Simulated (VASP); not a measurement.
# WSeS in VASP: notebook, part 2 of 2

VASP 6.6.1.

**4. Single point, PBE+D3(BJ)**

Input file INCAR:

```
SYSTEM = WSeS
PREC = Accurate
ENCUT = 400
EDIFF = 1E-6
ISMEAR = 0
SIGMA = 0.02
LREAL = .FALSE.
LASPH = .TRUE.
NELM = 120
ALGO = Normal
ISIF = 2
LWAVE = .FALSE.
LCHARG = .TRUE.
LDIPOL = .TRUE.
IDIPOL = 3
DIPOL = 0.5 0.5 0.501
GGA = PE
IVDW = 12
LELF = .TRUE.
LVHAR = .TRUE.
LVACPOTAV = .TRUE.
NBANDS = 20
GGA_COMPAT = .FALSE.
NELMDL = -8
```

Input file KPOINTS:

```
Automatic mesh
0
G
  12 12 1
  0 0 0
```

Input file POSCAR:

```
WSeS
1.0
    3.3930000000      0.0000000000      0.0000000000
   -1.6965000000      2.9384241950      0.0000000000
    0.0000000000      0.0000000000     32.5189185860
Se W S
1 1 1
Direct
    0.6666666667      0.3333333333      0.4446696879
    0.3333333333      0.6666666667      0.5029861067
    0.6666666667      0.3333333333      0.5553437249
```

Potentials or basis: VASP PAW PBE potentials, release 64 (Se, W_sv, S).

Run with:

```console
cat potpaw_PBE.64/Se/POTCAR potpaw_PBE.64/W_sv/POTCAR potpaw_PBE.64/S/POTCAR > POTCAR
mpirun -np 1 vasp_std > vasp.out
```

OUTCAR:

```text
SYSTEM = WSeS
   PREC = Accurate
   ENCUT = 400
   EDIFF = 1E-6
   ISMEAR = 0
   LREAL = .FALSE.
   LASPH = .TRUE.
   NELM = 120
   ISIF = 2
   GGA = PE
   IVDW = 12
   NELMDL = -8
 IVDW          = 12

 ion  position               nearest neighbor table
   1  0.667  0.333  0.445-   2 2.73   2 2.73   2 2.73
   2  0.333  0.667  0.503-   3 2.60   3 2.60   3 2.60   1 2.73   1 2.73   1 2.73
   3  0.667  0.333  0.555-   2 2.60   2 2.60   2 2.60

  LATTYP: Found a hexagonal cell.
 ALAT       =     3.3930000000
 C/A-ratio  =     9.5841198308

  Lattice vectors:

 A1 = (   3.3930000000,   0.0000000000,   0.0000000000)
 A2 = (  -1.6965000000,   2.9384241950,   0.0000000000)
 A3 = (   0.0000000000,   0.0000000000,  32.5189185860)

Analysis of symmetry for initial positions (statically):
=====================================================================
 Subroutine PRICEL returns:
 Original cell was already a primitive cell.

 Routine SETGRP: Setting up the symmetry group for a
 hexagonal supercell.

 Subroutine GETGRP returns: Found  6 space group operations
 (whereof  6 operations were pure point group operations)
 out of a pool of 24 trial point group operations.

The static configuration has the point symmetry C_3v.

Analysis of symmetry for dynamics (positions and initial velocities):
=====================================================================
 Subroutine PRICEL returns:
 Original cell was already a primitive cell.

 Routine SETGRP: Setting up the symmetry group for a
 hexagonal supercell.

 Subroutine GETGRP returns: Found  6 space group operations
 (whereof  6 operations were pure point group operations)
 out of a pool of 24 trial point group operations.

The dynamic configuration has the point symmetry C_3v.

 Subroutine INISYM returns: Found  6 space group operations
 (whereof  6 operations are pure point group operations),
 and found     1 'primitive' translations

----------------------------------------------------------------------------------------

                                     Primitive cell
[... 112 lines left out ...]
   GGA     = PE    functional components
   LHFCALC =     F    Hartree Fock is set to
   AEXX    =    0.0000 exact exchange contribution
   IVDW    =    12    specifies the selected vdW correction
   LEPSILON=     F    determine dielectric tensor
   LRPA    =     F    only Hartree local field effects (RPA)
 non-spin polarized calculation
 Gauss-broadening in eV      SIGMA  =   0.02
  energy-cutoff  :      400.00
  volume of cell :      324.22
 maximum number of plane-waves:      5999
 NGX is ok and might be reduce to    24
   NGX = 11   NGY = 11   NGZ =107

 number of electron      26.0000009 magnetization

 dipolmoment           0.000000      0.000000      0.040111 electrons x Angstroem

 Free energy of the ion-electron system (eV)
  ---------------------------------------------------
  ext. energy  EPLUGINS =         0.00000000
  ---------------------------------------------------
  free energy    TOTEN  =       -21.75785583 eV

  energy without entropy =      -21.75785583  energy(sigma->0) =      -21.75785583

 E-fermi :  -3.1366     XC(G=0):  -2.4252

 val. band max:       -3.2653363340   @ k =   0.3333   0.3333   0.0000
 cond. band min:      -1.9856600964   @ k =   0.1667   0.1667   0.0000
 fundamental gap:      1.2796762376
 Fermi energy:        -3.1365973475

 k-point     1 :       0.0000    0.0000    0.0000
  band No.  band energies     occupation
      1     -77.7655      2.00000
      2     -41.8592      2.00000
      3     -41.7829      2.00000
      4     -41.7829      2.00000
      5     -17.0257      2.00000
      6     -16.0917      2.00000
[... 426 lines left out ...]
     19       2.9744      0.00000
     20       5.3556      0.00000

------------------------ aborting loop because EDIFF is reached ----------------------------------------

 vacuum level on the upper side and lower side of the slab       (xc-potential included)         0.152        -0.337

 Edisp (eV)   -0.83924

 E8    (eV) :    -0.3883

  FORCE on cell =-STRESS in cart. coord.  units (eV):
  Direction    XX          YY          ZZ          XY          YZ          ZX
  --------------------------------------------------------------------------------------
  -------------------------------------------------------------------------------------
  Total      -7.34718    -7.34718   -10.74913     0.00000     0.00000     0.00000
  in kB     -36.30753   -36.30753   -53.11893     0.00000     0.00000     0.00000
  external pressure =      -41.91 kB  Pullay stress =        0.00 kB

 VOLUME and BASIS-vectors are now :
 -----------------------------------------------------------------------------
  energy-cutoff  :      400.00
  volume of cell :      324.22
      direct lattice vectors                 reciprocal lattice vectors
     3.393000000  0.000000000  0.000000000     0.294724433  0.170159231  0.000000000
    -1.696500000  2.938424195  0.000000000     0.000000000  0.340318461  0.000000000
     0.000000000  0.000000000 32.518918586     0.000000000  0.000000000  0.030751330

 POSITION                                       TOTAL-FORCE (eV/Angst)
 -----------------------------------------------------------------------------------
      1.69650      0.97947     14.46018         0.000000      0.000000      2.968416
     -0.00000      1.95895     16.35656        -0.000000      0.000000      0.025585
      1.69650      0.97947     18.05918         0.000000      0.000000     -2.994001
 -----------------------------------------------------------------------------------
    total drift:                                0.000000     -0.000000      0.000716

  FREE ENERGIE OF THE ION-ELECTRON SYSTEM (eV)
  ---------------------------------------------------
  free  energy   TOTEN  =       -22.5971000455 eV

  energy  without entropy=      -22.5971000455  energy(sigma->0) =      -22.59710005

 vacuum level on the upper side and lower side of the slab         2.439         1.711
```

OSZICAR:

```text
N       E                     dE             d eps       ncg     rms          rms(c)
DAV:   1     0.146976331214E+03    0.14698E+03   -0.11236E+04   928   0.779E+02
DAV:   2    -0.703112208573E+01   -0.15401E+03   -0.14967E+03  1064   0.189E+02
DAV:   3    -0.232295299030E+02   -0.16198E+02   -0.16132E+02  1088   0.598E+01
[... 18 lines left out ...]
DAV:  22    -0.217578307331E+02   -0.30661E-04   -0.57972E-07   808   0.335E-03    0.126E-03
DAV:  23    -0.217578479930E+02   -0.17260E-04   -0.54688E-07   816   0.267E-03    0.110E-03
DAV:  24    -0.217578534855E+02   -0.54925E-05   -0.12881E-07   700   0.136E-03    0.440E-04
DAV:  25    -0.217578548337E+02   -0.13483E-05   -0.21765E-08   568   0.616E-04    0.387E-04
DAV:  26    -0.217578558252E+02   -0.99149E-06   -0.14737E-08   556   0.412E-04
   1 F= -.22597100E+02 E0= -.22597100E+02  d E =-.158645E-21
```

Run time: 2.5 min. Hardware: 1 thread of Intel Xeon (Emerald Rapids), shared host; peak memory 0.4 GiB.

What came out:

```
Free energy                            : -22.5971 eV
Largest force                          : 2.994 eV/Å
Band gap on the k mesh                 : 1.28 eV (least direct gap 1.55 eV)
Dispersion energy per atom             : -0.280 eV
Ionisation potential of the upper face : 5.70 eV
```

Forces on the atoms (eV/Å):
```
Se   0.000  0.000  2.968
W    0.000  0.000  0.026
S    0.000  0.000 -2.994
```

Levels at points of the mesh, in eV from the valence-band top:
```
           k point  band 10  band 11  band 12  band 13  band 14  band 15  band 16  band 17
(0.00, 0.00, 0.00)    -1.98    -0.88    -0.88    -0.35     2.21     2.21     2.40     2.40
(0.50, 0.00, 0.00)    -2.53    -2.21    -0.84    -0.84     2.14     2.32     3.06     3.37
```

Caveat: spin-orbit coupling is left out, which moves the levels of the heavy elements.

**5. Single point, PBE+D3(BJ)**

Input file INCAR:

```
SYSTEM = WSeS
PREC = Accurate ; ENCUT = 400
EDIFF = 1E-6 ; ISMEAR = 0
SIGMA = 0.02 ; LREAL = .False.
LASPH = .True. ; NELM = 120
ALGO = Normal ; ISIF = 2
LWAVE = .False. ; LCHARG = .True.
LDIPOL = .True. ; IDIPOL = 3
DIPOL = 0.5 0.5 0.501 ; GGA = PE
IVDW = 12 ; LELF = .True.
LVHAR = .True. ; LVACPOTAV = .True.
NBANDS = 20 ; GGA_COMPAT = .False.
NELMDL = -8
```

Input file KPOINTS:

```
Automatic mesh
0
Gamma
  12 12 1
  0 0 0
```

Input file POSCAR:

```
WSeS
1.0
    3.3930000000      0.0000000000      0.0000000000
   -1.6965000000      2.9384241950      0.0000000000
    0.0000000000      0.0000000000     32.5189185860
Se W S
1 1 1
Direct
    0.6666666667      0.3333333333      0.4481445882
    0.3333333333      0.6666666667      0.5027990146
    0.6666666667      0.3333333333      0.5518688246
```

Run with:

```console
cat potpaw_PBE.64/Se/POTCAR potpaw_PBE.64/W_sv/POTCAR potpaw_PBE.64/S/POTCAR > POTCAR
mpirun -np 1 vasp_std > vasp.out
```

Run time: 83 s. Hardware: 1 thread of Intel Xeon (Emerald Rapids), shared host; peak memory 0.4 GiB.

Results (log left out):

```
Free energy                            : -23.1386 eV
Largest force                          : 1.742 eV/Å
Band gap on the k mesh                 : 1.40 eV
Dispersion energy per atom             : -0.287 eV
Ionisation potential of the upper face : 5.79 eV
```

Forces in eV/Å, atoms in the order of the input:
```
Se   0.000  0.000  1.735
W    0.000  0.000  0.007
S    0.000  0.000 -1.742
```

Levels at points of the mesh, in eV from the valence-band top:
```tsv
k point	band 10	band 11	band 12	band 13	band 14	band 15	band 16	band 17
(0.00, 0.00, 0.00)	-2.01	-1.22	-1.22	-0.02	2.46	2.46	2.59	2.59
(0.50, 0.00, 0.00)	-2.89	-2.01	-1.10	-0.79	2.14	2.46	3.36	3.84
```

Caveat: spin-orbit coupling is left out, which moves the levels of the heavy elements.

**6. Single point, PBE+D3(BJ)**

This run uses another cell than the first one.

Input file INCAR:

```
PREC = Accurate
ENCUT = 400
EDIFF = 1E-6
ISMEAR = 0
SIGMA = 0.02
LREAL = F
LASPH = T
NELM = 120
ALGO = Normal
ISIF = 2
LWAVE = F
LCHARG = F
LDIPOL = T
IDIPOL = 3
DIPOL = 0.5 0.5 0.501
GGA = PE
IVDW = 12
NBANDS = 20
GGA_COMPAT = F
NELMDL = -8
```

Input file KPOINTS:

```
Automatic mesh
0
Gamma
  12 12 1
```

Input file POSCAR:

```
WSeS
1.0
    3.0500000000      0.0000000000      0.0000000000
   -1.5250000000      2.6413774815      0.0000000000
    0.0000000000      0.0000000000     32.5189185860
Se W S
1 1 1
Direct
    0.6666666667      0.3333333333      0.4446696879
    0.3333333333      0.6666666667      0.5029861067
    0.6666666667      0.3333333333      0.5553437249
```

Potentials or basis: VASP PAW PBE potentials, release 64 (Se, W_sv, S).

Run with:

```console
cat potpaw_PBE.64/Se/POTCAR potpaw_PBE.64/W_sv/POTCAR potpaw_PBE.64/S/POTCAR > POTCAR
mpirun -np 1 vasp_std > vasp.out
```

Wall time 3.3 min (1 thread of Intel Xeon 8481C, shared host); peak memory 0.31 GiB.

It converged, with:

```yaml
Free_energy: -23.1043 eV
Largest_force: 1.693 eV/Å
Band_gap_on_the_k_mesh: 1.17 eV (least direct gap 1.57 eV)
Dispersion_energy_per_atom: -0.349 eV
```

Forces in eV/Å, atoms in the order of the input:
```
Se   0.000  0.000  1.643
W    0.000  0.000  0.050
S    0.000  0.000 -1.693
```

Levels at points of the mesh, in eV from the valence-band top:
| k point | band 11 | band 12 | band 13 | band 14 | band 15 | band 16 |
| --- | --- | --- | --- | --- | --- | --- |
| (0.00, 0.00, 0.00) | -1.16 | -0.12 | -0.12 | 3.25 | 3.25 | 3.71 |
| (0.50, 0.00, 0.00) | -2.41 | -1.10 | -0.10 | 2.74 | 3.77 | 3.78 |

Caveat: spin-orbit coupling is left out, which moves the levels of the heavy elements.

**7. Overview**

| cell | gap on the mesh (eV) | largest force (eV/Å) |
| --- | --- | --- |
| a = 3.393, b = 3.393, c = 32.519 Å, angles 90.0, 90.0, 120.0°, 3 atoms, atomic positions A | 0.82 | 0.10 |
| a = 3.308, b = 3.308, c = 32.519 Å, angles 90.0, 90.0, 120.0°, 3 atoms, atomic positions B | 1.26 | 2.78 |
| a = 3.393, b = 3.393, c = 32.519 Å, angles 90.0, 90.0, 120.0°, 3 atoms, atomic positions B | 1.28 | 2.99 |
| a = 3.393, b = 3.393, c = 32.519 Å, angles 90.0, 90.0, 120.0°, 3 atoms, atomic positions C | 1.40 | 1.74 |
| a = 3.050, b = 3.050, c = 32.519 Å, angles 90.0, 90.0, 120.0°, 3 atoms, atomic positions B | 1.17 | 1.69 |

Alike in all rows: task single point; level PBE+D3(BJ); potentials or basis VASP PAW PBE potentials, release 64 (Se, W_sv, S); no spin polarisation; k mesh 12 × 12 × 1; cutoff (eV) 400; smearing gaussian 0.02 eV.

Caveats: spin-orbit coupling is left out, which moves the levels of the heavy elements.

Absolute energies hang on the potentials; compare differences alone.
